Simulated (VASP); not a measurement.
A run of VASP 6.6.1:

File INCAR:

```
SYSTEM = PbSe
GGA = CA ; PREC = Accurate
ENCUT = 360 ; EDIFF = 1E-4
ALGO = Normal ; LREAL = .FALSE.
LASPH = .TRUE. ; ISMEAR = 0
SIGMA = 0.03 ; ISYM = 0
LWAVE = .FALSE. ; LCHARG = .FALSE.
IBRION = 0 ; SMASS = -2
POTIM = 1 ; NSW = 9
NELMIN = 4 ; KPAR = 2
```

File KPOINTS:

```
Automatic mesh
0
Gamma
  7 7 7
  0 0 0
```

POSCAR

```
PbSe
1.0
    0.0000000000      3.0606500000      3.0606500000
    3.0606500000      0.0000000000      3.0606500000
    3.0606500000      3.0606500000      0.0000000000
Pb Se
1 1
Direct
   -0.0010411126     -0.0010411126     -0.0010411126
    0.5027316171      0.5027316171      0.5027316171

    0.0015932407   0.0015932407   0.0015932407
   -0.0041802620  -0.0041802620  -0.0041802620
```

Potentials or basis: VASP PAW LDA potentials, release 64 (Pb_d, Se).

Run with:

```bash
$ cat potpaw_LDA.64/Pb_d/POTCAR potpaw_LDA.64/Se/POTCAR > POTCAR
$ mpirun -np 2 vasp_std > vasp.out
```

Hardware: 2 MPI ranks on Intel(R) Xeon(R) Platinum 8488C (Sapphire Rapids), with other jobs on the host.

Problem. Estimate the wall time of this run.

Solution. It took 54 s on 2 MPI ranks on Intel(R) Xeon(R) Platinum 8488C (Sapphire Rapids), with other jobs on the host, peak memory 0.28 GiB a rank. Counts: scf iterations 42, k points 172, ion steps 9.
